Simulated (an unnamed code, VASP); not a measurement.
**Cross-check of CaF2 (Fluorite) between VASP and the unnamed code**

One calculation is typed for both programs; each brings its own data sets and cutoff. How far apart do they land?

Main program and level: unnamed code; plane waves, with VASP 6.6.1 beside it; band structure at PBE, dielectric response at LDA and single point at LDA.

## Step 1: The starting structure

The structure is cubic, space group Fm-3m (No. 225). Conventional cell: a = 5.462 Å, b = 5.462 Å, c = 5.462 Å, α = 90.00°, β = 90.00°, γ = 90.00°. Nearest to Ca lie 8 F at 2.37 Å. F has 4 Ca at 2.37 Å nearest. Farther neighbours and most contacts between anions are not listed.

Structure file:

```xyz
3
Lattice="0.0000 2.7310 2.7310 2.7310 0.0000 2.7310 2.7310 2.7310 0.0000" Properties=species:S:1:pos:R:3 pbc="T T T"
Ca    0.0000    0.0000    0.0000
F     4.0965    4.0965    4.0965
F     1.3655    1.3655    1.3655
```

## Step 2: VASP: band structure, PBE

Levels along a path test the potential and the projectors away from the mesh points.

Lines of VASP's logs that name or quote its potential files are left out.

INCAR

```
SYSTEM = CaF2
PREC = Accurate
ENCUT = 460
EDIFF = 1E-06
NELM = 100
ISMEAR = 0
SIGMA = 0.03
LREAL = .FALSE.
ALGO = Normal
GGA = PE
NBANDS = 25
LORBIT = 11
LWAVE = .FALSE.
LCHARG = .FALSE.
KPAR = 4
```

POSCAR

```
CaF2
1.0
    0.0000000000      2.7310000000      2.7310000000
    2.7310000000      0.0000000000      2.7310000000
    2.7310000000      2.7310000000      0.0000000000
Ca F
1 2
Direct
    0.0000000000      0.0000000000      0.0000000000
    0.7500000000      0.7500000000      0.7500000000
    0.2500000000      0.2500000000      0.2500000000
```

KPOINTS

```
Automatic mesh
0
Gamma
8 8 8
0 0 0
```

KPOINTS_OPT

```
Line mode
10
Line-mode
Reciprocal
  0.00000000   0.00000000   0.00000000 GAMMA
  0.50000000   0.00000000   0.50000000 X

  0.50000000   0.00000000   0.50000000 X
  0.50000000   0.25000000   0.75000000 W

  0.50000000   0.25000000   0.75000000 W
  0.37500000   0.37500000   0.75000000 K

  0.37500000   0.37500000   0.75000000 K
  0.00000000   0.00000000   0.00000000 GAMMA

  0.00000000   0.00000000   0.00000000 GAMMA
  0.50000000   0.50000000   0.50000000 L

  0.50000000   0.50000000   0.50000000 L
  0.62500000   0.25000000   0.62500000 U

  0.62500000   0.25000000   0.62500000 U
  0.50000000   0.25000000   0.75000000 W

  0.50000000   0.25000000   0.75000000 W
  0.50000000   0.50000000   0.50000000 L

  0.50000000   0.50000000   0.50000000 L
  0.37500000   0.37500000   0.75000000 K

  0.62500000   0.25000000   0.62500000 U
  0.50000000   0.00000000   0.50000000 X
```

PAW data sets: Ca_sv and F (PBE family, release 64).

Launch:

```
mpirun -np 4 vasp_std
```

Numbers of over 12 decimals in the logs are rounded to 6 here.

What it wrote:

```text
[banner, memory and clock lines left out]
running    4 mpi-ranks, on    1 nodes
 distrk:  each k-point on    1 cores,    4 groups
 distr:  one band on    1 cores,    1 groups

 POSCAR found type information on POSCAR CaF
 POSCAR found :  2 types and       3 ions
 LDA part: xc-table for (Slater+PW92), standard interpolation
 POSCAR, INCAR and KPOINTS ok, starting setup
 FFT: planning ... GRIDC
 FFT: planning ... GRID_SOFT
 FFT: planning ... GRID
 WAVECAR not read
 entering main loop
       N       E                     dE             d eps       ncg     rms          rms(c)
DAV:   1     0.184368802051E+03    0.18437E+03   -0.12131E+04  1450   0.891E+02
DAV:   2    -0.100512454579E+02   -0.19442E+03   -0.18712E+03  1703   0.274E+02
DAV:   3    -0.184069308122E+02   -0.83557E+01   -0.83038E+01  1728   0.572E+01
DAV:   4    -0.186270401898E+02   -0.22011E+00   -0.21995E+00  1824   0.784E+00
DAV:   5    -0.186295861243E+02   -0.25459E-02   -0.25458E-02  1733   0.809E-01    0.795E+00
DAV:   6    -0.173154591691E+02    0.13141E+01   -0.35842E+00  1568   0.120E+01    0.295E+00
DAV:   7    -0.173149902242E+02    0.46894E-03   -0.10717E-01  1702   0.252E+00    0.174E+00
DAV:   8    -0.173340931280E+02   -0.19103E-01   -0.40826E-02  1721   0.168E+00    0.265E-01
DAV:   9    -0.173350983789E+02   -0.10053E-02   -0.36787E-03  1656   0.428E-01    0.109E-01
DAV:  10    -0.173363912809E+02   -0.12929E-02   -0.13370E-03  1553   0.226E-01    0.276E-02
DAV:  11    -0.173363928783E+02   -0.15974E-05   -0.90132E-05  1743   0.669E-02    0.105E-02
DAV:  12    -0.173363947078E+02   -0.18295E-05   -0.93505E-06  1677   0.272E-02    0.254E-03
DAV:  13    -0.173363948061E+02   -0.98307E-07   -0.14903E-06  1576   0.926E-03
   1 F= -.17336395E+02 E0= -.17336395E+02  d E =-.788786E-41
 Start KPOINTS_OPT (optional k-point list driver)
k-point batch [1-29\100]
       N       E                     dE             ncg
DAV:   1    -0.256762834367E+04   -0.23899E+05     1450
DAV:   2    -0.815068307097E+04   -0.55831E+04     1736
DAV:   3    -0.838518411391E+04   -0.23450E+03     1695
DAV:   4    -0.838952040875E+04   -0.43363E+01     1674
DAV:   5    -0.838960437636E+04   -0.83968E-01     1578
DAV:   6    -0.838960636468E+04   -0.19883E-02     1647
DAV:   7    -0.838960641376E+04   -0.49079E-04     1577
DAV:   8    -0.838960641495E+04   -0.11934E-05     1094
DAV:   9    -0.838960641504E+04   -0.85936E-07      865
[...]
k-point batch [88-100\100]
       N       E                     dE             ncg
DAV:   1     0.117101710627E+05   -0.12868E+05      650
DAV:   2     0.916267195718E+04   -0.25475E+04      796
DAV:   3     0.905694089046E+04   -0.10573E+03      772
DAV:   4     0.905501292338E+04   -0.19280E+01      702
DAV:   5     0.905497579975E+04   -0.37124E-01      724
DAV:   6     0.905497497216E+04   -0.82759E-03      714
DAV:   7     0.905497495085E+04   -0.21310E-04      736
DAV:   8     0.905497495034E+04   -0.51580E-06      466
```

From OUTCAR (step 2):

```text
ion  position               nearest neighbor table
   1  0.000  0.000  0.000-   2 2.37   2 2.37   2 2.37   2 2.37   3 2.37   3 2.37   3 2.37   3 2.37

  LATTYP: Found a face centered cubic cell.
 ALAT       =     5.4620000000

 Subroutine GETGRP returns: Found 48 space group operations
 (whereof 48 operations were pure point group operations)

The static configuration has the point symmetry O_h .

 Found     29 irreducible k-points:

   k-points           NKPTS =     29   k-points in BZ     NKDIM =     29   number of bands    NBANDS=     25

   dimension x,y,z NGX =    28 NGY =   28 NGZ =   28
   dimension x,y,z NGXF=    56 NGYF=   56 NGZF=   56

   ENCUT  =  460.0 eV  33.81 Ry    5.81 a.u.   6.75  6.75  6.75*2*pi/ulx,y,z

   NELECT =      24.0000    total number of electrons

 k-points in reciprocal lattice and weights: Automatic mesh
   0.00000000  0.00000000  0.00000000       0.002
   0.12500000  0.00000000  0.00000000       0.016
   0.25000000  0.00000000  0.00000000       0.016
   0.37500000  0.00000000  0.00000000       0.016
   0.50000000  0.00000000  0.00000000       0.008
   0.12500000  0.12500000  0.00000000       0.012
   0.25000000  0.12500000  0.00000000       0.047
   0.37500000  0.12500000  0.00000000       0.047
   0.50000000  0.12500000  0.00000000       0.047
[...]
-0.37500000  0.50000000  0.12500000       0.023
  -0.25000000  0.50000000  0.25000000       0.012

 average (electrostatic) potential at core
       1 -45.8289       2 -76.8590       3 -76.8590

 E-fermi :  -0.6963

 k-point     1 :       0.0000    0.0000    0.0000
  band No.  band energies     occupation
    ...
      8      -3.0820      2.00000
      9      -3.0820      2.00000
     10      -1.2300      2.00000
     11      -1.2300      2.00000
     12      -1.2300      2.00000
     13       6.3089      0.00000
     14       8.1961      0.00000
     15       8.1961      0.00000
     16      10.2581      0.00000
     17      10.2581      0.00000
    ...

 k-point     2 :       0.1250    0.0000    0.0000
  band No.  band energies     occupation
    ...
      8      -3.0114      2.00000
      9      -2.9541      2.00000
     10      -1.4098      2.00000
     11      -1.3012      2.00000
     12      -1.3012      2.00000
     13       6.7088      0.00000
     14       8.2287      0.00000
     15       8.2287      0.00000
     16      10.1098      0.00000
     17      10.2193      0.00000
    ...

 k-point     3 :       0.2500    0.0000    0.0000
  band No.  band energies     occupation
    ...
      8      -2.8270      2.00000
      9      -2.6523      2.00000
     10      -1.7885      2.00000
     11      -1.4825      2.00000
     12      -1.4825      2.00000
     13       7.6135      0.00000
     14       8.3063      0.00000
     15       8.3063      0.00000
     16       9.8728      0.00000
     17      10.1228      0.00000
    ...

  Total        0.2549011      0.2549011      0.2549011      0.0000000      0.0000000      0.0000000
  in kB       10.0250657     10.0250657     10.0250657      0.0000000      0.0000000      0.0000000
  external PRESSURE =      10.0250657 kB  Pullay stress =       0.0000000 kB

  energy-cutoff  :      460.00
  volume of cell :       40.74
      direct lattice vectors                 reciprocal lattice vectors
     0.000000000  2.731000000  2.731000000    -0.183083120  0.183083120  0.183083120
     2.731000000  0.000000000  2.731000000     0.183083120 -0.183083120  0.183083120
     2.731000000  2.731000000  0.000000000     0.183083120  0.183083120 -0.183083120

 POSITION                                       TOTAL-FORCE (eV/Angst)
 -----------------------------------------------------------------------------------
      0.00000      0.00000      0.00000        -0.000000     -0.000000     -0.000000
      4.09650      4.09650      4.09650        -0.000000      0.000000     -0.000000
      1.36550      1.36550      1.36550         0.000000     -0.000000      0.000000
 -----------------------------------------------------------------------------------
    total drift:                                0.000000      0.000000      0.000000

  FREE ENERGIE OF THE ION-ELECTRON SYSTEM (eV)
  ---------------------------------------------------
  free  energy   TOTEN  =       -17.3363948061 eV

  energy  without entropy=      -17.3363948061  energy(sigma->0) =      -17.33639481

 total charge
# of ion       s       p       d       tot
------------------------------------------
    1        2.021   5.870   0.216   8.107
    2        1.744   4.394   0.000   6.138
    3        1.744   4.394   0.000   6.138
--------------------------------------------------
tot          5.509  14.658   0.216  20.383

[... 3 further parts left out ...]
```

The run ends at a pressure of 1.00 GPa.

## Step 3: unnamed code: band structure, PBE

The unnamed code runs on its default PAW (the set named soft_2) files.

The same cell, functional, mesh and smearing now go to the unnamed code, which takes its cutoff from its data sets.

input.yaml

```yaml
crystal:
  lattice:
    - [0.0, 2.731, 2.731]
    - [2.731, 0.0, 2.731]
    - [2.731, 2.731, 0.0]
  atoms:
    - { symbol: Ca, position: [0.0, 0.0, 0.0] }
    - { symbol: F, position: [0.75, 0.75, 0.75] }
    - { symbol: F, position: [0.25, 0.25, 0.25] }
hamiltonian:
  xc: pbe
  pseudopotentials: { kind: paw }
kpoints:
  mp_grid: { grid: [8, 8, 8] }
  band_path:
    path:
      - [0.0, 0.0, 0.0]
      - [0.16667, 0.0, 0.16667]
      - [0.33333, 0.0, 0.33333]
      - [0.5, 0.0, 0.5]
      - [0.5, 0.08333, 0.58333]
      - [0.5, 0.19444, 0.69444]
      - [0.5, 0.25, 0.75]
      - [0.45833, 0.29167, 0.75]
      - [0.40278, 0.34722, 0.75]
      - [0.375, 0.375, 0.75]
      - [0.20833, 0.20833, 0.41667]
      - [0.08333, 0.08333, 0.16667]
      - [0.0, 0.0, 0.0]
      - [0.22222, 0.22222, 0.22222]
      - [0.38889, 0.38889, 0.38889]
      - [0.51389, 0.47222, 0.51389]
      - [0.55556, 0.38889, 0.55556]
      - [0.61111, 0.27778, 0.61111]
      - [0.61111, 0.25, 0.63889]
      - [0.56944, 0.25, 0.68056]
      - [0.51389, 0.25, 0.73611]
      - [0.5, 0.27778, 0.72222]
      - [0.5, 0.38889, 0.61111]
      - [0.5, 0.47222, 0.52778]
      - [0.48611, 0.48611, 0.52778]
      - [0.43056, 0.43056, 0.63889]
      - [0.38889, 0.38889, 0.72222]
      - [0.59722, 0.19444, 0.59722]
      - [0.55556, 0.11111, 0.55556]
      - [0.5, 0.0, 0.5]
    npoints: 1
scf:
  occupations: { method: gaussian, width: 0.03 }
  n_extra_bands: 7
output:
  forces: true
  stress: true
  eigenvalues: true
```

Launch:

```
dft run input.yaml --threads 2 --pin off --max-ram 4608MiB --backend cpu --events-out ev --progress --plain --runs-dir out
```

What it wrote:

```text
scf.n_extra_bands = 7 over 12 filled bands (N_el = 24.0): the run solves 19 bands
Engine: dft, aarch64-unknown-linux-gnu
Pseudopotentials: kind: paw
Pseudopotential: Ca, paw, valence charge 10, recommended cutoff 420 eV (normal), Ca.paw
Pseudopotential: F, paw, valence charge 7, recommended cutoff 420 eV (normal), F.paw
Functional definition: PBE
  parameter kappa = 0.804
  parameter beta = 0.066725
  exchange = pbe_x(kappa = kappa, mu = beta*pi^2/3)
  correlation = pbe_c(beta = beta)
Crystal: 3 atoms, lattice volume = 40.738 Å³
Basis set: ecut = 420 eV, 821 PW (Γ), exchange–correlation on 54×54×54 points (8 copies of the dense FFT grid, shifted against one another)
Bands: 19, of which v1, the nominal top of the filled ones, is band 12 counted from 1 (11 counted from 0)
Symmetry: 48 space group operations
Space group: Fm-3m (ITA 225), of the structure as read, at distance tolerance 3.4e-5 Å
k-points: 29 of 512
Non-local potential: Ca, projectors of the file, l = 0: 3, l = 1: 2, l = 2: 2
Non-local potential: F, projectors of the file, l = 0: 2, l = 1: 2, l = 2: 1
PAW form: soft (Blöchl's): semilocal exchange-correlation on the pseudo side does not see the compensation charge
PAW one-centre angular grid: Ca, 110 points (default); XC on 64 Gauss nodes
PAW one-centre angular grid: F, 110 points (default); XC on 64 Gauss nodes
Initial density: superposition of atomic densities (neutral atoms: chi_scale 0, normalization atom), corrected by the library's trained network
Initial wavefunctions: pseudopotential atomic-orbital guess
Functional: x = pbe(κ = 0.804, μ = 0.219515), c = pbe(β = 0.066725)
SCF iter   1: F=—  HF=-3439.803324 eV  |F-HF|=—  |Δ(HF+E_count)|=         —  Δρ=1.25e-3  dr2=4.84e-4  ethr=1.77e-3  ⟨swp⟩=8.0  Hψ=3501  notcnv=0
preconditioner: auto → none  [insulator: Δε(μ)=7.307 eV  Ē_g=19.753 eV  σ=0.030 eV  W_gap=1.00  n_scr=14 (ndim 8)  ℏωp=27.3 eV  f_vac=0.118  D(μ)=0.00/eV (n_scr^D=0)  ε∞_Penn≈2.9]
SCF iter   2: F=—  HF=-3439.803886 eV  |F-HF|=—  |Δ(HF+E_count)|=   5.62e-4  Δρ=1.77e-3  dr2=9.34e-4  ethr=2.02e-6  ⟨swp⟩=2.0  Hψ=1277  notcnv=0  defer=26
SCF iter   3: F=—  HF=-3439.803672 eV  |F-HF|=—  |Δ(HF+E_count)|=   2.14e-4  Δρ=6.00e-4  dr2=1.27e-4  ethr=2.02e-6  ⟨swp⟩=2.1  Hψ=699  notcnv=0  defer=26
SCF iter   4: F=—  HF=-3439.803682 eV  |F-HF|=—  |Δ(HF+E_count)|=   1.10e-5  Δρ=2.12e-4  dr2=1.67e-5  ethr=5.31e-7  ⟨swp⟩=2.3  Hψ=708  notcnv=0  defer=26
SCF iter   5: F=—  HF=-3439.803421 eV  |F-HF|=—  |Δ(HF+E_count)|=   2.61e-4  Δρ=1.99e-5  dr2=1.77e-7  ethr=6.97e-8  ⟨swp⟩=2.0  Hψ=776  notcnv=0  defer=26
SCF iter   6: F=—  HF=-3439.803421 eV  |F-HF|=—  |Δ(HF+E_count)|=   6.08e-8  Δρ=2.03e-5  dr2=1.62e-7  ethr=4.17e-10  ⟨swp⟩=7.5  Hψ=2489  notcnv=0
SCF iter   7: F=-3439.803421 eV  HF=-3439.803421 eV  |F-HF|=2.22e-8  |Δ(HF+E_count)|=   4.34e-8  Δρ=7.87e-6  dr2=2.43e-8  ethr=4.17e-10  ⟨swp⟩=2.2  Hψ=1763  notcnv=0
SCF 1 converged in 7 iterations: F = -3439.803421 eV  dr2 = 2.43e-8
  greatest PAW one-centre occupation: 0.995 electrons in one spin orbital (limit 2), on the Ca atom at site 0 (counted from 0), in its partial waves of l = 0
NSCF: frozen V_eff on 30 k-points
SCF converged after 7 iterations
Free energy (F): -3439.803421 eV
Harris-Foulkes:  -3439.803421 eV  (|F-HF|=2.22e-8)
Internal energy: -3439.803421 eV  (E = F + TS)
E sigma→0 (E₀):  -3439.803421 eV
Fermi energy:    6.976973 eV
--- Per-component energies (eV) ---
  E_band       = -186.472332
  E_kinetic    = 694.018600
  E_local      = -1788.703950  (includes V_loc(G=0)·N_el)
  E_nonlocal   = 210.138240
  E_hartree    = 636.783402
  E_xc         = -299.060004
  E_vxc        = -378.627929  (∫ρ·V_xc dr)
  E_paw        = -1259.593453  (= ΣΔE_a)
  E_vpaw       = -196.871902  (= ΣTr[D̂ρ^β])
  E_aug_tail   = 0.004108  (compensation charges beyond the density's cutoff)
  E_ewald      = -1633.390363
  E_smearing   = -0.000000  (= −TS)
  E_closure    = -0.000000  (closes the sum)
  Σ components = -3439.803421   (vs F -3439.803421, Δ=0.00e0)
--- Forces (eV/Å), atoms counted from 1 ---
  atom   1  Ca    -0.00000000     0.00000000    -0.00000000
  atom   2  F     -0.00000000     0.00000000    -0.00000000
  atom   3  F      0.00000000     0.00000000     0.00000000
  max |Σ_I F_I| component: 4.63e-18 eV/Å
--- Stress (GPa, compression-positive) ---
        2.205430       0.000000      -0.000000
       -0.000000       2.205430      -0.000000
       -0.000000       0.000000       2.205430
  P = ⅓ Tr σ = 2.2054 GPa (22.054 kbar)
--- Band table (eV; the first three rows and the last of 29) ---
  k-point 0: bands = [... 8 lower, 1.2230, 3.0720, 3.0720, 3.0720, 10.6272, 12.4973, 12.4973, 14.5513, ... 3 higher]
  k-point 1: bands = [... 8 lower, 1.3501, 2.8915, 3.0002, 3.0002, 11.0263, 12.5297, 12.5297, 14.4028, ... 3 higher]
  k-point 2: bands = [... 8 lower, 1.6499, 2.5141, 2.8184, 2.8184, 11.9287, 12.6069, 12.6069, 14.1676, ... 3 higher]
  k-point 28: bands = [... 8 lower, 2.2866, 2.2866, 3.0494, 3.2365, 11.7756, 13.0745, 13.2620, 13.2620, ... 3 higher]
```

It took 1.3 s on 2 threads of Arm Neoverse V1, shared host; peak memory 0.28 GiB.

## Step 4: Comparison

Known differences besides the PAW data sets themselves: the cutoff is 420 eV in the unnamed code and 460 eV in VASP; VASP leaves aspherical gradient terms in its spheres out (LASPH is not set), the unnamed code keeps them. Total energies have different zeros and are not compared.

Compared:

```tsv
quantity	unnamed code	VASP	difference
pressure (GPa)	2.21	1.00	+1.20
gap over the path points (eV)	7.301	7.282	+0.018
```

Levels at points of the path, from each program's valence-band top (eV; 4 filled, then empty):

```tsv
k (reciprocal lattice)	unnamed code	VASP
0.000 0.000 0.000	-2.10 -0.26 -0.26 -0.26 7.30 9.17 9.17	-2.11 -0.26 -0.26 -0.26 7.28 9.17 9.17
0.167 0.000 0.167	-1.64 -0.98 -0.24 -0.24 8.19 9.10 9.38	-1.64 -0.98 -0.24 -0.24 8.17 9.10 9.38
0.333 0.000 0.333	-1.80 -0.60 -0.29 -0.29 8.42 9.83 10.04	-1.80 -0.60 -0.29 -0.29 8.42 9.83 10.05
0.500 0.000 0.500	-1.65 -0.36 -0.36 0.00 8.13 9.52 10.08	-1.65 -0.36 -0.36 0.00 8.12 9.52 10.08
0.500 0.083 0.583	-1.57 -0.46 -0.34 -0.02 8.20 9.56 10.01	-1.57 -0.46 -0.35 -0.02 8.19 9.56 10.01
0.500 0.194 0.694	-1.25 -0.82 -0.29 -0.08 8.40 9.77 9.80	-1.25 -0.82 -0.29 -0.08 8.40 9.77 9.80
0.500 0.250 0.750	-1.04 -1.04 -0.28 -0.09 8.45 9.75 9.94	-1.04 -1.04 -0.28 -0.09 8.45 9.75 9.94
0.458 0.292 0.750	-1.21 -0.88 -0.30 -0.10 8.43 9.76 9.81	-1.21 -0.88 -0.30 -0.10 8.43 9.76 9.81
0.403 0.347 0.750	-1.44 -0.68 -0.40 -0.10 8.39 9.72 9.80	-1.44 -0.69 -0.41 -0.10 8.39 9.72 9.81
0.375 0.375 0.750	-1.50 -0.64 -0.44 -0.10 8.38 9.71 9.81	-1.50 -0.64 -0.44 -0.10 8.38 9.71 9.81
```

Among the levels compared (up to four filled and three empty ones at each point), filled levels agree within 5 meV and empty ones within 18 meV. The unnamed code's pressure holds a Pulay correction of 0.57 GPa; VASP's holds none.

## Step 5: Looking for the cause

The difference is large enough to ask for its cause, so further runs change the set-up of one program at a time, as the table lists.

```tsv
run	difference in pressure (GPa)
as above	1.2
The unnamed code's larger PAW set (cutoff 1300 eV)	1.2
norm-conserving potentials (cutoff 1320 eV)	1.1
```

Wall times of the further runs, in the table's order: the unnamed code 5 s and the unnamed code 5.1 s, on 2 threads of Arm Neoverse V1, shared host.

[end of part 1 of 2]

[Lines on the potential files, build, host, timing and source positions are cut from VASP's logs without a mark.]

[Logs are printed without paths, hosts, clocks, repeated set-up lines and the standing remarks that a program may print on its own settings, such as how far it seeks lower states.]

[Hosts, paths, dates, database ids (printed as entryN), source tags and the programs' standing remarks are cut or masked in the printed files.]
